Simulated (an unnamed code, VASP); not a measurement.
# Cross-check of BN between VASP and the unnamed code, part 2 of 2

Wanted: the spread between two codes on one cell, functional and k mesh. The cell is taken from a series of runs on this material, whose earlier steps may have relaxed, scaled, displaced or heated it; both programs get it as it stands.

VASP 6.6.1 and the unnamed code.

So far: Set-up; VASP: G0W0 gap, HSE06.

## (3) the unnamed code: G0W0 gap, HSE06

Level of this step: the unnamed code beside VASP: G0W0 on Kohn-Sham DFT, plane waves, HSE06 (unnamed code).

The unnamed code runs on its default PAW (the set named soft_2) files.

The same cell, functional and mesh now go to the unnamed code, which takes its cutoff from its data sets.

The input, input.yaml:

```yaml
crystal:
  lattice:
    - [2.50399, 0.0, 0.0]
    - [-1.251995, 2.1685189508, 0.0]
    - [0.0, 0.0, 6.6612]
  atoms:
    - { symbol: B, position: [0.3333333333, 0.6666666667, 0.25] }
    - { symbol: B, position: [0.6666666667, 0.3333333333, 0.75] }
    - { symbol: "N", position: [0.3333333333, 0.6666666667, 0.75] }
    - { symbol: "N", position: [0.6666666667, 0.3333333333, 0.25] }
kpoints:
  mp_grid: { grid: [9, 9, 2] }
hamiltonian:
  xc: hse06
scf:
  occupations: { method: fixed }
gw:
  n_empty_bands: 107
  ecut_chi: 120
  qp_bands: [v2, c2]
  qp_kpoints: band_edges
  screening: { model: contour_deformation }
```

Started as:

```sh
$ dft run input.yaml --threads 2 --pin off --max-ram 92160MiB --backend cuda --devices 1 --max-vram 13GiB --events-out ev --progress --plain --runs-dir out
```

Numbers of over 12 decimals in the logs are rounded to 6 here.

Log:

```text
GPUs: using 1 of 1 available (devices: 1).
Engine: dft, x86_64-unknown-linux-gnu
Pseudopotentials: kind: paw
Pseudopotential: B, paw, valence charge 3, recommended cutoff 420 eV (normal), B.paw
Pseudopotential: N, paw, valence charge 5, recommended cutoff 420 eV (normal), N.paw
Functional definition: HSE06
  parameter a = 0.25
  parameter omega = 0.11/bohr
  exchange = pbe_x - a*pbe_x_sr(omega) + a*exact_x_sr(omega)
  correlation = pbe_c
davidson cushion auto → on  (no smearing: the cushion is to keep the highest requested band from converging to the state above it; pin scf.eigensolver.cushion to override)
device memory: the entry about to start is reckoned to put 0.4 GiB on a device that reports 70.7 GiB free (of which the cap on the GPU budget leaves the run 13.0 GiB)
GPU FFT provider: cuFFT
GPU libraries: cuBLAS 13.8.2, cuFFT 12.4.0, cuSOLVER 12.3.4
Crystal: 4 atoms, lattice volume = 36.170 Å³
Basis set: ecut = 420 eV, 713 PW (Γ)
Bands: 12, of which v1, the nominal top of the filled ones, is band 8 counted from 1 (7 counted from 0)
Symmetry: 24 space group operations
Space group: P63/mmc (ITA 194), of the structure as read, at distance tolerance 3.3e-5 Å
k-points: 24 of 162
Non-local potential: B, projectors of the file, l = 0: 2, l = 1: 2, l = 2: 1
Non-local potential: N, projectors of the file, l = 0: 2, l = 1: 2, l = 2: 1
PAW form: soft (Blöchl's): semilocal exchange-correlation on the pseudo side does not see the compensation charge
PAW frozen core: B, regenerated for the run's functional, and the local potential with it (the file was generated under x = pbe(κ = 0.804, μ = 0.219515), c = pbe(β = 0.066725))
PAW frozen core: N, regenerated for the run's functional, and the local potential with it (the file was generated under x = pbe(κ = 0.804, μ = 0.219515), c = pbe(β = 0.066725))
PAW one-centre angular grid: B, 110 points (default); XC on 64 Gauss nodes
PAW one-centre angular grid: N, 110 points (default); XC on 64 Gauss nodes
Initial density: superposition of atomic densities (neutral atoms: chi_scale 0, normalization atom), corrected by the library's trained network
Initial wavefunctions: pseudopotential atomic-orbital guess
GPU buffer pool allocated for 14580 grid points (all kernels)
GPU transforms: local potential and band sums: pruned to the plane-wave sphere, on 18×18×45
Functional: x = pbe(κ = 0.804, μ = 0.219515), c = pbe(β = 0.066725), warm-up for x = pbe(κ = 0.804, μ = 0.219515) + 0.25 (exact − pbe) at short range (hse, ω = 0.207870 Å⁻¹), c = pbe(β = 0.066725); HSE06 as pw.x's `hse` composes it (authors' and Libxc's form: `xc: wpbeh`)
SCF iter   1: F=—  HF=-1084.805712 eV  |F-HF|=—  |Δ(HF+E_count)|=         —  Δρ=1.53e-3  dr2=2.44e-4  ethr=1.77e-3  ⟨swp⟩=2.0  Hψ=2177  notcnv=0
preconditioner: auto → none  [insulator: Δε(μ)=4.397 eV  Ē_g=15.838 eV  n_scr=4 (ndim 8)  ℏωp=24.7 eV  f_vac=0.023]
SCF iter   2: F=-1084.807073 eV  HF=-1084.806714 eV  |F-HF|=3.59e-4  |Δ(HF+E_count)|=   1.00e-3  Δρ=7.42e-4  dr2=3.83e-5  ethr=1.53e-6  ⟨swp⟩=4.1  Hψ=943  notcnv=0  defer=3
SCF 1 stopped early in 2 iterations: F = -1084.807073 eV  dr2 = 3.83e-5
  greatest PAW one-centre occupation: 0.797 electrons in one spin orbital (limit 2), on the N atom at site 3 (counted from 0), in its partial waves of l = 0
device memory: the entry about to start is reckoned to put 1.1 GiB on a device that reports 71.0 GiB free (of which the cap on the GPU budget leaves the run 13.0 GiB)
GPU FFT provider: cuFFT
GPU libraries: cuBLAS 13.8.2, cuFFT 12.4.0, cuSOLVER 12.3.4
Initial density: handed on by an earlier stage of this run
Initial wavefunctions: those handed on with the density
GPU buffer pool allocated for 14580 grid points (all kernels)
GPU transforms: local potential and band sums: pruned to the plane-wave sphere, on 18×18×45
Functional: x = pbe(κ = 0.804, μ = 0.219515) + 0.25 (exact − pbe) at short range (hse, ω = 0.207870 Å⁻¹), c = pbe(β = 0.066725); HSE06 as pw.x's `hse` composes it (authors' and Libxc's form: `xc: wpbeh`)
Exchange kernel: α = 0.2500, screened, ω = 0.2079 Å⁻¹, Wigner–Seitz truncation, v(0) = 1032.9285 eV·Å³, q-mesh 9×9×2, nearest image of the exchange supercell L = 13.32 Å, pair-density grid 15×15×32, without the augmentation charges, whose exchange is taken in its separable form by FFT convolution over the k-point mesh (sized by the pseudopotential files, 15×15×45 at the most), smooth part of the exact exchange by density-matrix convolution in up to 1.25 GiB of GPU memory as planned if the GPU has room (build and FFT work areas not counted)
Frozen-core exchange: fock
SCF iter   1: F=—  HF=-1085.038999 eV  |F-HF|=—  |Δ(HF+E_count)|=         —  Δρ=7.72e-3  dr2=1.40e-2  ethr=2.39e-6  ⟨swp⟩=7.2  Hψ=1603  notcnv=0
preconditioner: auto → none  [insulator: Δε(μ)=5.736 eV  Ē_g=18.100 eV  n_scr=4 (ndim 8)  ℏωp=24.7 eV  f_vac=0.022]
[...]
SCF iter   2: F=—  HF=-1085.039359 eV  |F-HF|=—  |Δ(HF+E_count)|=   7.40e-8  Δρ=1.09e-5  dr2=1.11e-7  ethr=7.42e-11  ⟨swp⟩=2.6  Hψ=1645  notcnv=0
SCF iter   3: F=-1085.039359 eV  HF=-1085.039359 eV  |F-HF|=1.25e-9  |Δ(HF+E_count)|=   1.18e-7  Δρ=4.94e-6  dr2=3.40e-9  ethr=7.29e-11  ⟨swp⟩=4.5  Hψ=1021  notcnv=0  defer=13
SCF 3 converged in 3 iterations: F = -1085.039359 eV  dr2 = 3.40e-9
[...]
NSCF: frozen V_eff on 1 k-points
hybrid SCF converged: 2 outer / 9 inner (+2 warm-up), last move |dexx| = 1.72e-7 eV, tail = 1.10e-8 eV
Stability not checked: this state was not tested for a lower state beside it, because the functional holds exact exchange (a hybrid, or Hartree-Fock), whose exchange loop this test does not read (fock_operator; see scf.lower_state_search)
Free energy (F): -1085.039359 eV
Frozen-core exchange: fock
Harris-Foulkes:  -1085.039359 eV  (|F-HF|=1.25e-9)
Internal energy: -1085.039359 eV  (E = F + TS)
E sigma→0 (E₀):  -1085.039359 eV
Fermi energy:    3.898674 eV
--- Per-component energies (eV) ---
  E_band       = -63.401570
  E_kinetic    = 366.951317
  E_local      = -694.473437  (includes V_loc(G=0)·N_el)
  E_nonlocal   = 113.664103
  E_hartree    = 225.035829
  E_xc         = -149.256839
  E_vxc        = -183.381193  (∫ρ·V_xc dr)
  E_exx        = -38.778157  (= α·E_x^exact, valence–valence)
  E_paw        = -410.237747  (= ΣΔE_a)
  E_vpaw       = -38.677806  (= ΣTr[D̂ρ^β])
  E_aug_tail   = 0.000203  (compensation charges beyond the density's cutoff)
  E_ewald      = -497.875223
  E_core_change = -0.069406  (= ΣΔE_core)
  E_smearing   = -0.000000  (= −TS)
  E_closure    = -0.000000  (closes the sum)
  Σ components = -1085.039359   (vs F -1085.039359, Δ=0.00e0)
--- Band table (eV; the first three rows and the last of 24) ---
  k-point 0: bands = ["-15.6891", "-15.3863", "-2.8649", "-0.6083", "2.3214", "2.3214", "2.3605", "2.3605", "10.3146", "15.8963"]
  k-point 1: bands = ["-15.5423", "-15.5423", "-1.8566", "-1.8566", "2.3411", "2.3411", "2.3411", "2.3411", "12.8467", "12.8467"]
  k-point 2: bands = ["-15.4281", "-15.1335", "-2.4988", "-0.2784", "1.2844", "1.3220", "1.8460", "1.8924", "10.7522", "15.7409"]
  k-point 23: bands = ["-11.5783", "-11.5783", "-4.7400", "-4.7400", "-4.0534", "-4.0534", "3.8987", "3.8987", "9.9551", "9.9551"]
  guard bands above this table: 2 of the run's 12 bands. The solve was not asked for them (output.publish_guard_bands: true or output.eigenvalues: true publishes all)
--- G₀W₀: contour deformation, 5 samples at zero and on the imaginary axis and 1 off it, 162 q-points, 107 empty bands' worth ---
  eigenvalues of the whole cell's RPA ε∞ on this k-mesh (on a slab, of 1 + 4πα/V) = 2.3086, 3.7663, 3.7663; static W/v taken at q = 0 is 0.331296
  bands read: the sum over 115 bands ends inside a degenerate multiplet in 13 slots, whose members it reads at an even weight; the widest, k=1: bands 115 to 118 (counted from 1) at 1/4 each
  gw.qp_kpoints: band_edges: 12 of 24 stored k-points solved, in 2 passes; an edge of the gap read off the rows below is read off those points alone
    valence top: of the k-points left out ik 14 came nearest to being solved in a further pass, in band 8 (counted from 1, as in the quasiparticle table): it holds the edge there only if its correction is more favourable than any solved in that band by at least 0.952 eV; those differ by 0.103 eV
    conduction bottom: of the k-points left out ik 14 came nearest to being solved in a further pass, in band 9 (counted from 1, as in the quasiparticle table): it holds the edge there only if its correction is more favourable than any solved in that band by at least 1.015 eV; those differ by 0.424 eV
    ik  band        ε_KS         Σx   Σc(E_QP)       V_xc       Z   E_QP_lin       E_QP  E_QP is
     0     7      2.3605   -23.6568     3.1015   -20.2075  0.8223     2.0118     2.0126  root
     0     8      2.3605   -23.6568     3.1015   -20.2075  0.8223     2.0118     2.0126  root
     0     9     10.3146    -4.6908    -3.7117    -8.5492  0.8613    10.4615    10.4614  root
     0    10     15.8963    -7.3644    -4.8487   -12.7931  0.7992    16.4802    16.4763  root
     1     7      2.3411   -23.6417     3.1055   -20.1849  0.8222     1.9889     1.9898  root
     1     8      2.3411   -23.6417     3.1055   -20.1849  0.8222     1.9889     1.9898  root
     1     9     12.8467    -5.9821    -4.0789   -10.4085  0.8423    13.1952    13.1943  root
     1    10     12.8467    -5.9821    -4.0789   -10.4085  0.8423    13.1952    13.1943  root
     2     7      1.8460   -23.5158     3.1809   -19.9654  0.8199     1.4754     1.4764  root
     2     8      1.8924   -23.5538     3.1735   -20.0175  0.8200     1.5286     1.5296  root
     2     9     10.7522    -4.6505    -3.7371    -8.5417  0.8602    10.9065    10.9063  root
     2    10     15.7409    -7.6686    -4.8830   -13.1711  0.7951    16.3635    16.3604  root
     3     7      1.8690   -23.5351     3.1774   -19.9915  0.8199     1.5018     1.5028  root
     3     8      1.8690   -23.5351     3.1774   -19.9915  0.8199     1.5018     1.5028  root
     3     9     13.1593    -6.0421    -4.1024   -10.5107  0.8402    13.5266    13.5255  root
     3    10     13.1593    -6.0421    -4.1024   -10.5107  0.8402    13.5266    13.5255  root
     8     7      1.9985   -19.1005     2.6474   -15.9591  0.8074     1.5022     1.5045  root
     8     8      3.2557   -20.5939     2.5790   -17.6614  0.8105     2.9011     2.9021  root
     8     9      9.8874    -5.7231    -4.0765   -10.2730  0.8444    10.3624    10.3609  root
     8    10     11.3172    -7.4182    -4.3230   -12.4122  0.8279    11.9918    11.9881  root
     9     7      2.6256   -19.7924     2.5980   -16.7658  0.8095     2.1954     2.1970  root
     9     8      2.6256   -19.7924     2.5980   -16.7658  0.8095     2.1954     2.1970  root
     9     9     10.3591    -6.3661    -4.0832   -10.9813  0.8400    10.8931    10.8911  root
     9    10     10.3591    -6.3661    -4.0832   -10.9813  0.8400    10.8931    10.8911  root
[...]
22     7      3.8264   -20.4514     2.4101   -17.6953  0.8149     3.4796     3.4805  root
    22     8      3.8264   -20.4514     2.4101   -17.6953  0.8149     3.4796     3.4805  root
    22     9     10.1855    -6.2789    -4.3304   -11.1800  0.8348    10.7586    10.7562  root
    22    10     10.1855    -6.2789    -4.3304   -11.1800  0.8348    10.7586    10.7562  root
    23     7      3.8987   -20.6783     2.4295   -17.9160  0.8147     3.5651     3.5659  root
    23     8      3.8987   -20.6783     2.4295   -17.9160  0.8147     3.5651     3.5659  root
    23     9      9.9551    -5.9063    -4.2824   -10.7194  0.8380    10.4878    10.4857  root
    23    10      9.9551    -5.9063    -4.2824   -10.7194  0.8380    10.4878    10.4857  root
```

Wall time 25 s (1 × NVIDIA H100 80GB HBM3 (shared by up to 6 runs) with 2 threads of AMD EPYC 7R13 (Zen 3), shared host); peak memory 1.4 GiB.

Reading the cycles: dr2 is the Hartree energy of the density residual (eV), the measure of convergence; HF is the Harris–Foulkes estimate of the energy, which meets the free energy F at convergence.

## (4) Side by side

Known differences besides the potentials themselves: exact exchange at q = 0 is treated differently, which shows on coarse meshes; VASP keeps PBE cores, the unnamed code makes them for the functional; fixed occupations in the unnamed code, narrow Gaussian smearing in VASP; the cutoff is 420 eV in the unnamed code and 450 eV in VASP; the unnamed code integrates over frequency by contour deformation, VASP on a grid of NOMEGA points; the unnamed code's G0W0 levels solve the quasiparticle equation, VASP's are linearised. Total energies have different zeros and are not compared.

Compared:

```
                   quantity  unnamed  VASP  difference
  G0W0 gap on the mesh (eV)    6.54  6.53       +0.01
Kohn-Sham gap under it (eV)    5.74  5.76       -0.02
```

## (5) Summary of results

```json
{"difference in G0W0 gap on the mesh (G0W0 gap, HSE06)": "0.011 eV"}
```

**Reading.** The difference in G0W0 gap on the mesh is 0.011 eV (G0W0 gap, HSE06). How closely two codes agree says nothing of how well the functional describes the real material.

[Lines on the potential files, build, host, timing and source positions are cut from VASP's logs without a mark.]

[Logs are printed without paths, hosts, clocks, repeated set-up lines and the standing remarks that a program may print on its own settings, such as how far it seeks lower states.]

[Hosts, paths, dates, database ids (printed as entryN), source tags and the programs' standing remarks are cut or masked in the printed files.]

[VASP runs that did not converge can be left out without a line of their own.]
